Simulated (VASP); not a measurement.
# SiC (Moissanite 3C): energy above the lowest point, PBE against volume, fitted and tested on a withheld row

System: SiC (Moissanite 3C), 1 Si and 1 C in the cell, space group F-43m. From the study “SiC (Moissanite 3C): exact exchange and RPA correlation”.

Method: exact exchange and RPA correlation on PBE orbitals, beside r2SCAN, beside HSE06; plane waves and PAW (VASP 6.6.1). Exact exchange and correlation are taken on one coarse mesh and aren't self-consistent; the correlation energy is extrapolated in the response cutoff by the program, which at the first volume adds -427 meV an atom to the value at the highest cutoff and varies with the volume; a small fit error says nothing about that part. NBANDS follows the largest plane-wave count of any k point, which rises in steps with the volume.

Computed values, one withheld:

| volume (Å³/atom) | energy above the lowest point, PBE (meV/atom) |
| --- | --- |
| 9.7252 | 42.85 |
| 10.036 | 14.01 |
| 10.346 | ? |
| 10.656 | 0.00 |
| 10.967 | 10.99 |

Q: Fit the rows given and predict the energy above the lowest point, PBE at volume = 10.346 Å³/atom.

**Law.** Energy against volume follows the Birch–Murnaghan form, which is a polynomial in the Eulerian strain: second order (which fixes B′ at 4), a parabola in t = (V/10.346)^(−2/3) − 1. In symbols, E = c0 + c1 t + c2 t², with energy above the lowest point, PBE in meV/atom.

**Fit.** Least squares on 4 rows gives c0 = 0.44379, c1 = 333.377 and c2 = 15997.7.

| volume (Å³/atom) | t | computed | fit | computed − fit |
| --- | --- | --- | --- | --- |
| 9.7252 | 0.042116 | 42.85 | 42.860 | -0.010 |
| 10.036 | 0.020488 | 14.01 | 13.989 | 0.021 |
| 10.656 | -0.01949 | 0.00 | 0.023 | -0.023 |
| 10.967 | -0.038115 | 10.99 | 10.978 | 0.012 |

The slope vanishes at t = -0.01042, so the minimum lies at V = 10.346 × (1 + t)^(−3/2) = 10.51 Å³/atom. There B = V d²E/dV² = (4/9)(1 + t)² (d²E/dt²) / V = 212 GPa.

**Prediction.** At volume = 10.346 Å³/atom, t = 0, so the law predicts 0.444 meV/atom. The computed value is 0.42 meV/atom, 0.024 below the prediction. The row lies between fitted rows, so this is an interpolation.

Measured cost of this study's runs, whether or not they are used above (VASP, PBE, SiC, 2 atoms, k-mesh 6×6×6, cutoff 560 eV), all on 8 MPI ranks of Intel Xeon Platinum 8124M at 3.00GHz (Skylake/Cascade Lake), shared host:

| run | bands | screening cutoff | runs | wall time |
| --- | --- | --- | --- | --- |
| SCF | – | – | 10 | 1.6 to 2.8 s each |
| empty bands | – | – | 5 | 4 to 6.2 s each |
| ALGO = ACFDT | 592 | 200 eV | 1 | 88 s |
| ALGO = ACFDT | 616 | 200 eV | 1 | 85 s |
| ALGO = ACFDT | 632 | 200 eV | 1 | 99 s |
| ALGO = ACFDT | 648 | 200 eV | 1 | 1.9 min |
| ALGO = ACFDT | 680 | 200 eV | 1 | 2.3 min |

Each time is that of one step. Some steps read the files of earlier runs, which need not all be listed here.

[Hosts, paths, dates, database ids (printed as entryN), source tags and the programs' standing remarks are cut or masked in the printed files.]

[Pressures printed for these runs are not shown converged in the cutoff: they can be off by several GPa and have the wrong sign.]
